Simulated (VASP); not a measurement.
Wanted: the native input for a VASP 6.6.1 run.

```
Task                   : single point
Functional             : PBE
Potentials or basis    : VASP PAW PBE potentials, release 64 (Zn, Ag)
Cutoff                 : 520 eV
k mesh                 : 16 × 16 × 16
Occupations            : gaussian, width 0.15 eV
Spin                   : no spin polarisation
Dipole correction      : no
Further INCAR settings : ALGO = Fast; EDIFF = 1e-07; NBANDS = 18
```

The structure of ZnAg lies in POSCAR:

```
ZnAg
1.0
    3.1560000000      0.0000000000      0.0000000000
    0.0000000000      3.1560000000      0.0000000000
    0.0000000000      0.0000000000      3.1560000000
Zn Ag
1 1
Direct
    0.5000000000      0.5000000000      0.5000000000
    0.0000000000      0.0000000000      0.0000000000
```

These files were run (other wordings do the same):

INCAR

```
PREC = Accurate
ENCUT = 520
EDIFF = 1E-7
ISMEAR = 0
SIGMA = 0.15
LREAL = F
LASPH = T
NELM = 100
ALGO = Fast
ISIF = 2
LWAVE = F
LCHARG = T
GGA = PE
LELF = T
LVHAR = T
NBANDS = 18
```

KPOINTS

```
Automatic mesh
0
Gamma
  16 16 16
```

Potentials or basis: VASP PAW PBE potentials, release 64 (Zn, Ag).

The run is started by

```bash
$ cat potpaw_PBE.64/Zn/POTCAR potpaw_PBE.64/Ag/POTCAR > POTCAR
$ mpirun -np 1 vasp_std > vasp.out
```

It gave:

```
Pressure               : 2.7 GPa
Band gap on the k mesh : none (metal or under the smearing width)
```

Run time: 39 s on 1 thread of AMD EPYC 9R45 (Zen 5), on a shared host, peak memory 0.18 GiB.
